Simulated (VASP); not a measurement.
# Mg5Te2O12 (a cell with a defect) in VASP: further runs

One crystal, Mg5Te2O12 (a cell with a defect), is run at these levels: PBE; tasks: single point.

All numbers are computed with VASP 6.6.1; they aren't measurements. Logs are shortened: lines on timing, memory, paths and dates and some standing lists are left out, and cuts for length are marked.

## Step 1: The structure

The cell holds a defect, 19 atoms: a = 6.036 Å, b = 6.036 Å, c = 6.036 Å, α = 90.71°, β = 90.71°, γ = 90.71°.

## Step 2: Single point, PBE

INCAR reads:

```
  PREC = Accurate
  ENCUT = 520
  EDIFF = 1E-6
  ISMEAR = -1
  SIGMA = 0.05
  LREAL = Auto
  LASPH = True
  NELM = 60
  ALGO = Fast
  ISIF = 2
  LWAVE = False
  LCHARG = False
  GGA = PE
  NBANDS = 62
  NELECT = 96.0
```

KPOINTS reads:

```
regular mesh
0
Gamma
  2 2 2
```

POSCAR reads:

```
Mg5Te2O12
1.0
    4.2944520000      2.4794030000      3.4410370000
   -4.2944520000      2.4794030000      3.4410370000
    0.0000000000     -4.9588070000      3.4410370000
Mg Te O
5 2 12
Direct
    0.2461425543      0.5709569893      0.0644951618
    0.5660126469      0.0432917036      0.2657516283
    0.9330781263      0.7656528063      0.4558230579
    0.7414831618      0.4525056624      0.9029953117
    0.0632104358      0.2047884532      0.5505915534
    0.0055008630     -0.0014616086      0.0026447772
    0.4905356226      0.5115394666      0.4899460661
    0.4648726487      0.5764351950      0.8173179137
    0.8090767283      0.4688004835      0.5992313459
    0.6048135791      0.7897964361      0.4187096323
    0.5585131247      0.4070851893      0.1963188639
    0.1836473344      0.5331214931      0.4155351844
    0.4102342428      0.2115127295      0.5233438826
    0.9081594155      0.0920832316      0.3091882019
    0.3036756708      0.9241040747      0.0872308167
    0.9254989368      0.6921513525      0.0643717290
    0.7123918449      0.0706568809      0.9620647385
    0.0641813551      0.9291811269      0.6930186874
    0.0883334449      0.3097819557      0.9520008580
```

Potentials or basis: VASP PAW PBE potentials, release 64 (Mg, Te, O).

The run is started by

```console
$ cat potpaw_PBE.64/Mg/POTCAR potpaw_PBE.64/Te/POTCAR potpaw_PBE.64/O/POTCAR > POTCAR
$ mpirun -np 1 vasp_std > vasp.out
```

OUTCAR:

```text
PREC = Accurate
   ENCUT = 520
   EDIFF = 1E-6
   ISMEAR = -1
   LREAL = Auto
   LASPH = True
   NELM = 60
   ISIF = 2
   GGA = PE
   NELECT = 96.0

 ion  position               nearest neighbor table
   1  0.246  0.571  0.064-  19 1.94   8 2.00  16 2.08  15 2.16  12 2.17  11 2.28   7 2.97   6 3.00
                             4 3.24   4 3.25   3 3.26   2 3.61
   2  0.566  0.043  0.266-  10 1.81  15 2.02  17 2.05  13 2.09  14 2.10  11 2.24   3 3.02   6 3.12
                             7 3.16   4 3.48   7 3.53   5 3.56   1 3.61   5 3.64
   3  0.933  0.766  0.456-  18 1.89  10 2.00  12 2.09   9 2.13  14 2.18  16 2.40   5 2.81   2 3.02
                             7 3.07   6 3.12   1 3.26   4 3.51   5 3.54   6 3.59
   4  0.741  0.453  0.903-   9 1.89   8 1.91  16 2.04  11 2.12  19 2.29  17 2.34   7 2.93   1 3.24
                             6 3.25   1 3.25   5 3.26   2 3.48   3 3.51
   5  0.063  0.205  0.551-  14 1.84  18 1.88  13 2.10   9 2.24  12 2.27  19 2.50   3 2.81   6 3.04
                             7 3.18   4 3.26   6 3.53   3 3.54   2 3.56   2 3.64
   6  0.006  0.999  0.003-  17 1.84  15 1.92  16 1.95  18 1.95  19 1.97  14 2.02   1 3.00   5 3.04
                             2 3.12   3 3.12   4 3.25   5 3.53   3 3.59
   7  0.491  0.512  0.490-  10 1.86  13 1.88  12 1.91  11 1.92   8 2.02   9 2.05   4 2.93   1 2.97
                             3 3.07   2 3.16   5 3.18   2 3.53
   8  0.465  0.576  0.817-   4 1.91   1 2.00   7 2.02
   9  0.809  0.469  0.599-   4 1.89   7 2.05   3 2.13   5 2.24
  10  0.605  0.790  0.419-   2 1.81   7 1.86   3 2.00
  11  0.559  0.407  0.196-   7 1.92   4 2.12   2 2.24   1 2.28
  12  0.184  0.533  0.416-   7 1.91   3 2.09   1 2.17   5 2.27
  13  0.410  0.212  0.523-   7 1.88   2 2.09   5 2.10
  14  0.908  0.092  0.309-   5 1.84   6 2.02   2 2.10   3 2.18
  15  0.304  0.924  0.087-   6 1.92   2 2.02   1 2.16
  16  0.925  0.692  0.064-   6 1.95   4 2.04   1 2.08   3 2.40
  17  0.712  0.071  0.962-   6 1.84   2 2.05   4 2.34
  18  0.064  0.929  0.693-   5 1.88   3 1.89   6 1.95
  19  0.088  0.310  0.952-   1 1.94   6 1.97   4 2.29   5 2.50

  LATTYP: Found a trigonal (rhomboedric) cell.
 ALAT       =     6.0357677931
 COS(alpha) =    -0.0124660160

  Lattice vectors:

 A1 = (   4.2944520000,   2.4794030000,   3.4410370000)
 A2 = (  -4.2944520000,   2.4794030000,   3.4410370000)
 A3 = (   0.0000000000,  -4.9588070000,   3.4410370000)

Analysis of symmetry for initial positions (statically):
=====================================================================
 Subroutine PRICEL returns:
 Original cell was already a primitive cell.

 Routine SETGRP: Setting up the symmetry group for a
 trigonal (rhombohedral) supercell.

 Subroutine GETGRP returns: Found  1 space group operations
 (whereof  1 operations were pure point group operations)
 out of a pool of 12 trial point group operations.

The static configuration has the point symmetry C_1 .

Analysis of symmetry for dynamics (positions and initial velocities):
=====================================================================
 Subroutine PRICEL returns:
 Original cell was already a primitive cell.

 Routine SETGRP: Setting up the symmetry group for a
 trigonal (rhombohedral) supercell.

 Subroutine GETGRP returns: Found  1 space group operations
 (whereof  1 operations were pure point group operations)
 out of a pool of 12 trial point group operations.

The dynamic configuration has the point symmetry C_1 .

 Subroutine INISYM returns: Found  1 space group operations
 (whereof  1 operations are pure point group operations),
 and found     1 'primitive' translations

----------------------------------------------------------------------------------------

                                     Primitive cell

  volume of cell :     219.8343

  direct lattice vectors                    reciprocal lattice vectors
     4.294452000  2.479403000  3.441037000     0.116429291  0.067220474  0.096870030
    -4.294452000  2.479403000  3.441037000    -0.116429291  0.067220474  0.096870030
[... 47 lines left out ...]
   NELECT =      96.0000    total number of electrons
   NUPDOWN=      -1.0000    fix difference up-down
   EMIN   =  10.00;   EMAX   =-10.00  energy-range for DOS
   EFERMI =   0.00;   METHOD = LEGACY
   ISMEAR =    -1;   SIGMA  =   0.05  broadening in eV -4-tet -1-fermi 0-gaus
   EFERMI_NEDOS =   21; number of points for ismear=-14 and -15
   IALGO  =     68    algorithm
   IMIX   =      4    mixing-type and parameters
     AMIX     =   0.40;   BMIX     =  1.00
     AMIX_MAG =   1.60;   BMIX_MAG =  1.00
  volume/ion in A,a.u.               =      11.57        78.08
  Fermi-wavevector in a.u.,A,eV,Ry     =   1.242034  2.347103 20.988998  1.542648
  Thomas-Fermi vector in A             =   2.376406
   LORBIT       =      0    0 simple, 1 ext, 2 COOP (PROOUT), +10 PAW based schemes
   GGA     = PE    functional components
   LHFCALC =     F    Hartree Fock is set to
   AEXX    =    0.0000 exact exchange contribution
   IVDW    =     0    specifies the selected vdW correction
   LEPSILON=     F    determine dielectric tensor
   LRPA    =     F    only Hartree local field effects (RPA)
 non-spin polarized calculation
 RMM-DIIS sequential band-by-band and
  energy-cutoff  :      520.00
  volume of cell :      219.83
 maximum number of plane-waves:      5940
 NGX is ok and might be reduce to    48
   NGX = 23   NGY = 23   NGZ = 23

 number of electron      96.0000000 magnetization

 Free energy of the ion-electron system (eV)
  ---------------------------------------------------
  ext. energy  EPLUGINS =         0.00000000
  ---------------------------------------------------
  free energy    TOTEN  =       -99.37663920 eV

  energy without entropy =      -99.37663920  energy(sigma->0) =      -99.37663920

 E-fermi :   4.4407     XC(G=0): -10.2808

 val. band max:        3.2740126153   @ k =  -0.0000  -0.0000   0.5000
 cond. band min:       5.8571206862   @ k =   0.0000   0.0000   0.0000
 fundamental gap:      2.5831080709
 Fermi energy:         4.4406872321

 k-point     1 :       0.0000    0.0000    0.0000
  band No.  band energies     occupation
      1     -16.6417      2.00000
      2     -16.2139      2.00000
      3     -14.7256      2.00000
      4     -14.3401      2.00000
      5     -14.1978      2.00000
      6     -14.0086      2.00000
[... 493 lines left out ...]
     59      12.6850      0.00000
     60      12.8827      0.00000
 [bands above 60 left out]

------------------------ aborting loop because EDIFF is reached ----------------------------------------

  FORCE on cell =-STRESS in cart. coord.  units (eV):
  Direction    XX          YY          ZZ          XY          YZ          ZX
  --------------------------------------------------------------------------------------
  -------------------------------------------------------------------------------------
  Total       28.5984184     29.8763215     28.6313595     -6.5949537     -0.7588409      2.7412951
  in kB      208.4284847    217.7419860    208.6685633    -48.0647634     -5.5305179     19.9788666
  external PRESSURE =     211.6130114 kB  Pullay stress =       0.0000000 kB

 VOLUME and BASIS-vectors are now :
 -----------------------------------------------------------------------------
  energy-cutoff  :      520.00
  volume of cell :      219.83
      direct lattice vectors                 reciprocal lattice vectors
     4.294452000  2.479403000  3.441037000     0.116429291  0.067220474  0.096870030
    -4.294452000  2.479403000  3.441037000    -0.116429291  0.067220474  0.096870030
     0.000000000 -4.958807000  3.441037000     0.000000000 -0.134440947  0.096870010

 POSITION                                       TOTAL-FORCE (eV/Angst)
 -----------------------------------------------------------------------------------
     -1.39490      1.70610      3.03360         0.609223      0.322255      0.097202
      2.24480      0.19290      3.01110        -2.356436      1.825155      0.310488
      0.71900      1.95150      7.41390         0.936072     -0.217333     -1.312654
      1.24100     -1.51740      7.21580         1.047921     -2.128571      1.246678
     -0.60800     -2.06580      2.81680        -1.254832      1.287000      2.928327
     -4.26455      2.47630      3.46404        -0.162747      0.555028      1.480500
[... 11 lines left out ...]
     -3.71470     -0.97360      5.80290         0.028942     -1.282124      0.478685
     -0.95100     -3.73370      4.64580         0.361975     -0.012113     -1.752273
 -----------------------------------------------------------------------------------
    total drift:                               -0.014306     -0.003038      0.007493

  FREE ENERGIE OF THE ION-ELECTRON SYSTEM (eV)
  ---------------------------------------------------
  free  energy   TOTEN  =       -99.3766392040 eV

  energy  without entropy=      -99.3766392039  energy(sigma->0) =      -99.37663920
```

Wall time 4.7 min (1 thread of AMD EPYC 7R13 (Zen 3), shared host); peak memory 0.33 GiB.

What came out:

- Free energy: -99.3766 eV
- Largest force: 3.436 eV/Å
- Band gap on the k mesh: 2.58 eV, indirect (least direct gap 2.67 eV)

Forces on the atoms (eV/Å):
```
Mg   0.609  0.322  0.097
Mg  -2.356  1.825  0.310
Mg   0.936 -0.217 -1.313
Mg   1.048 -2.129  1.247
Mg  -1.255  1.287  2.928
Te  -0.163  0.555  1.480
Te   1.983 -1.997  1.238
O   -0.821  1.511 -1.752
O    0.279  0.809 -1.016
O    0.243 -0.761  0.336
O   -0.752  0.289 -0.111
O   -1.291  1.084  0.257
O    0.885 -1.247 -0.587
O    1.866 -0.318 -0.708
O   -0.450 -1.128 -0.622
O    0.051  0.155  0.922
O   -1.203  1.254 -1.435
O    0.029 -1.282  0.479
O    0.362 -0.012 -1.752
```

Caveat: the k mesh is coarse (spacing up to 0.52 Å⁻¹), so the values aren't converged; the cell carries a net charge on a neutralising background, which shifts energy and pressure; the cell is charged against a uniform background, so pressure and absolute levels hang on convention; spin-orbit coupling is left out, which moves the levels of the heavy elements. A hybrid or GW would open this gap; PBE tends to underestimate it.

## Step 3: Single point, PBE

INCAR reads:

```
ALGO = Fast ; EDIFF = 1E-7
ENCUT = 520 ; GGA = PE
ISIF = 2 ; ISMEAR = -1
LASPH = T ; LCHARG = T
LELF = T ; LREAL = Auto
LVHAR = T ; LWAVE = F
NBANDS = 62 ; NELECT = 96.0
NELM = 100 ; PREC = Accurate
SIGMA = 0.05
```

KPOINTS reads:

```
k-points
0
Gamma
  2 2 2
```

POSCAR reads:

```
Mg5Te2O12
1.0
    4.2944520000      2.4794030000      3.4410370000
   -4.2944520000      2.4794030000      3.4410370000
    0.0000000000     -4.9588070000      3.4410370000
Mg Te O
5 2 12
Direct
    0.2608137608      0.5913565169      0.0594444477
    0.5583860783      0.0657970355      0.2485479844
    0.9327817749      0.7460291928      0.4442699524
    0.7462777173      0.4416521213      0.9101295545
    0.0914355635      0.2132904591      0.5612919830
    0.0130665712      0.0025413634      0.0078442980
    0.4857341647      0.5179385065      0.4859654816
    0.4509928821      0.5637895789      0.7863896857
    0.8150185042      0.4711096655      0.5856912847
    0.6060642178      0.7897663526      0.4106888015
    0.5471831105      0.4094472596      0.1952026384
    0.1790147148      0.5455806934      0.3957935908
    0.4112830751      0.1822899463      0.5311170066
    0.9218726712      0.0404097978      0.3116648905
    0.2854290032      0.9110268676      0.1256746381
    0.9310791426      0.6886500737      0.0395380337
    0.7192685412      0.0960458343      0.9337513858
    0.0518821736      0.9172312333      0.7146522719
    0.0958289555      0.2918725950      0.9407642579
```

Potentials or basis: VASP PAW PBE potentials, release 64 (Mg, Te, O).

The run is started by

```console
$ cat potpaw_PBE.64/Mg/POTCAR potpaw_PBE.64/Te/POTCAR potpaw_PBE.64/O/POTCAR > POTCAR
$ mpirun -np 1 vasp_std > vasp.out
```

Run time: 5.9 min. Hardware: 1 thread of AMD EPYC 7R13 (Zen 3), shared host; peak memory 0.33 GiB.

The run converged. Its results:

```yaml
Free_energy: -99.9632 eV
Largest_force: 3.810 eV/Å
Band_gap_on_the_k_mesh: 2.75 eV, indirect (least direct gap 2.77 eV)
```

Forces in eV/Å, atoms in the order of the input:
```
Mg   0.704 -0.162 -1.497
Mg  -0.210  0.347 -0.011
Mg   0.078 -0.627  0.155
Mg   0.368 -0.311  0.154
Mg  -0.848 -0.212 -0.190
Te  -0.915 -1.247 -2.249
Te   3.489 -1.451 -0.483
O   -0.814 -1.264  1.077
O    0.063 -0.668 -1.244
O   -0.627  0.025  0.076
O   -0.214  0.961 -0.770
O    1.057  0.375  0.485
O   -1.320  1.532  1.197
O   -0.953  0.176  1.344
O    0.782  0.852  0.762
O    0.001 -0.842  0.482
O   -0.465 -0.841  0.081
O    0.453  2.041 -0.642
O   -0.630  1.316  1.274
```

Levels at points of the mesh, in eV from the valence-band top:
| k point | band 46 | band 47 | band 48 | band 49 | band 50 | band 51 |
| --- | --- | --- | --- | --- | --- | --- |
| (0.00, 0.00, 0.00) | -0.46 | -0.25 | -0.02 | 2.75 | 4.40 | 6.81 |
| (0.50, 0.00, 0.00) | -0.38 | -0.21 | -0.09 | 3.53 | 4.33 | 6.46 |
| (0.00, 0.50, 0.00) | -0.38 | -0.28 | -0.11 | 3.46 | 4.51 | 6.70 |
| (0.00, 0.00, 0.50) | -0.44 | -0.38 | 0.00 | 3.64 | 4.49 | 6.54 |
| (0.50, 0.50, 0.00) | -0.33 | -0.27 | -0.13 | 3.65 | 4.66 | 6.24 |
| (0.50, 0.00, 0.50) | -0.32 | -0.25 | -0.04 | 3.79 | 4.66 | 6.35 |
| (0.00, 0.50, 0.50) | -0.39 | -0.31 | -0.01 | 3.75 | 4.83 | 6.45 |
| (0.50, 0.50, 0.50) | -0.28 | -0.23 | -0.06 | 3.80 | 4.85 | 6.20 |

Caveat: the k mesh is coarse (spacing up to 0.52 Å⁻¹), so the values aren't converged; the cell carries a net charge on a neutralising background, which shifts energy and pressure; the cell is charged against a uniform background, so pressure and absolute levels hang on convention; spin-orbit coupling is left out, which moves the levels of the heavy elements. PBE gaps usually lie below the measured ones, often by a third to a half.

## Step 4: Single point, PBE

INCAR reads:

```
ALGO     = Normal         # electronic algorithm
EDIFF    = 1E-6           # SCF threshold, eV
ENCUT    = 520            # plane-wave cutoff, eV
GGA      = PE             # functional
ISIF     = 2              # what is computed and relaxed
ISMEAR   = -1             # smearing method
LASPH    = T              # aspherical terms in the spheres
LCHARG   = F              # write CHGCAR
LREAL    = Auto         
LWAVE    = F              # write WAVECAR
NBANDS   = 62             # bands
NELECT   = 96.0         
NELM     = 80             # most SCF steps
PREC     = Accurate       # precision mode
SIGMA    = 0.05           # smearing width, eV
```

KPOINTS is that of step 3.

POSCAR reads:

```
Mg5Te2O12
1.0
    4.2944520000      2.4794030000      3.4410370000
   -4.2944520000      2.4794030000      3.4410370000
    0.0000000000     -4.9588070000      3.4410370000
Mg Te O
5 2 12
Direct
    0.2689752723      0.5791196167      0.0426249725
    0.5519845589      0.0890616993      0.2251170525
    0.9267825243      0.7219834020      0.4448761938
    0.7573908621      0.4298985534      0.9162625080
    0.1045189919      0.2213674280      0.5712268631
    0.0106629628     -0.0001649613      0.0127508040
    0.4842028940      0.5155223732      0.4894769703
    0.4149065858      0.5847769208      0.7850110491
    0.7917914145      0.4622033786      0.5653695439
    0.5871254105      0.8067576243      0.4152808888
    0.5445975834      0.4195292394      0.1748321596
    0.1962549701      0.5433306854      0.3701960760
    0.4229225713      0.2178440188      0.5355357863
    0.9506908214      0.0265216841      0.3324798924
    0.3046814467      0.9018472784      0.1317597036
    0.9310050503      0.6907881378      0.0483138174
    0.7079203384      0.1061439068      0.9224181001
    0.0520083247      0.9280921650      0.7015727965
    0.1096215763      0.3000067523      0.9220632516
```

The run is started by

```console
$ cat potpaw_PBE.64/Mg/POTCAR potpaw_PBE.64/Te/POTCAR potpaw_PBE.64/O/POTCAR > POTCAR
$ mpirun -np 1 vasp_std > vasp.out
```

Wall time 5 min (1 thread of AMD EPYC 7R13 (Zen 3), shared host); peak memory 0.32 GiB.

The run converged. Its results:

```yaml
Free_energy: -99.2879 eV
Largest_force: 2.781 eV/Å
Band_gap_on_the_k_mesh: 2.41 eV, indirect (least direct gap 2.56 eV)
```

Forces in eV/Å, atoms in the order of the input:
```
Mg  -0.489 -1.693  0.079
Mg   0.483 -0.874 -0.068
Mg  -0.608  0.773  0.827
Mg  -0.743  0.406  0.299
Mg  -0.526 -0.248 -0.672
Te   0.824  0.854 -0.767
Te  -0.639  2.087  1.447
O    1.261  2.258  0.130
O    1.360 -1.172  0.832
O    1.179 -0.557  0.154
O    0.179 -0.322  0.417
O   -0.971 -1.549 -0.794
O    0.948 -0.153 -1.045
O   -1.968  1.962 -0.111
O   -1.879  1.317 -1.300
O   -0.032 -0.477 -0.412
O    1.582 -1.105  1.180
O    0.405 -0.748  0.307
O   -0.364 -0.758 -0.504
```

Levels at points of the mesh, in eV from the valence-band top:
```
           k point  band 44  band 45  band 46  band 47  band 48  band 49  band 50  band 51  band 52  band 53
(0.00, 0.00, 0.00)    -0.67    -0.62    -0.39    -0.26    -0.15     2.41     3.98     6.51     6.85     7.27
(0.50, 0.00, 0.00)    -0.76    -0.63    -0.60    -0.30    -0.05     2.95     4.16     6.31     6.48     7.26
(0.00, 0.50, 0.00)    -0.71    -0.59    -0.52    -0.22    -0.15     3.09     4.07     6.09     6.71     7.35
(0.00, 0.00, 0.50)    -0.78    -0.68    -0.50    -0.28    -0.15     3.36     4.11     6.53     6.84     6.91
(0.50, 0.50, 0.00)    -0.75    -0.59    -0.49    -0.32    -0.05     3.13     4.33     6.08     6.57     7.21
(0.50, 0.00, 0.50)    -0.76    -0.61    -0.49    -0.34     0.00     3.42     4.33     6.36     6.54     6.98
(0.00, 0.50, 0.50)    -0.65    -0.57    -0.44    -0.37    -0.03     3.51     4.34     6.14     6.47     7.00
(0.50, 0.50, 0.50)    -0.72    -0.61    -0.44    -0.21    -0.07     3.52     4.33     6.21     6.36     6.92
```

Caveat: the k mesh is coarse (spacing up to 0.52 Å⁻¹), so the values aren't converged; the cell carries a net charge on a neutralising background, which shifts energy and pressure; the cell is charged against a uniform background, so pressure and absolute levels hang on convention; spin-orbit coupling is left out, which moves the levels of the heavy elements.
